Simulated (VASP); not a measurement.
CdCu2SnTe4:

```
Te Sn Cd Cu
1.0
    -3.14332    3.14332    6.26422
     3.14332   -3.14332    6.26422
     3.14332    3.14332   -6.26422
Te Sn Cd Cu
4 1 1 2
Direct
  0.60610 0.60610 0.49651
  0.10958 0.10958 0.50349
  0.39391 0.89042 0.00000
  0.89042 0.39391 0.00000
  0.50000 0.50000 0.00000
  0.00000 0.00000 0.00000
  0.25000 0.75000 0.50000
  0.75000 0.25000 0.50000
```

The cell comes from a database or a generator and needn't be the stable form of this composition.

- Program: VASP 6.6.1
- Task: relaxation of cell and atoms
- Functional: revPBE
- Potentials or basis: VASP PAW PBE potentials, release 64 (Te, Sn_d, Cd, Cu)
- Cutoff: 600 eV
- k mesh: 5 × 5 × 5
- Occupations: fermi-dirac, width 0.05 eV
- Spin: no spin polarisation

At the start: pressure 1.6 GPa; volume 30.95 Å³/atom.

Task: How do energy, volume and symmetry change on relaxing?

Result: Over 9 steps the energy falls by 5.8 meV/atom and the volume is 32.13 Å³/atom (+3.8 %); space group I-42m (No. 121, to 0.05 Å).

Step by step:
```csv
step,energy change (eV),largest force (eV/Å),pressure (GPa),volume (Å³)
1,0.0000,0.0227,1.57,247.57
2,-0.0435,0.0588,-0.25,258.63
3,-0.0448,0.0538,-0.01,256.99
4,-0.0456,0.0367,0.00,257.02
5,-0.0465,0.0146,0.00,257.08
6,-0.0465,0.0168,0.01,257.09
7,-0.0465,0.0105,-0.01,257.19
8,-0.0466,0.0041,-0.03,257.29
9,-0.0466,0.0029,0.01,257.01
```

Final structure:
```
Te Sn Cd Cu
1.0
    -3.19361    3.19361    6.29972
     3.19361   -3.19361    6.29972
     3.19361    3.19361   -6.29972
Te Sn Cd Cu
4 1 1 2
Cartesian
  1.5791 1.5791 4.5110
  1.6145 1.6145 -1.7887
  1.5791 -1.5791 8.0884
  -1.5791 1.5791 8.0884
  0.0000 0.0000 6.2997
  0.0000 0.0000 0.0000
  3.1936 0.0000 3.1499
  0.0000 3.1936 3.1499
```

Caveat: the PAW data sets were made with another functional, which shifts forces and pressure a little.

The revPBE cell relaxation behind this (8 atoms in its input) needed 28 min of wall time on one MPI rank of Intel Xeon Platinum 8488C (Sapphire Rapids). Command: `mpirun -np 1 vasp_std > vasp.out`. The host was shared with other jobs, which can slow a run.
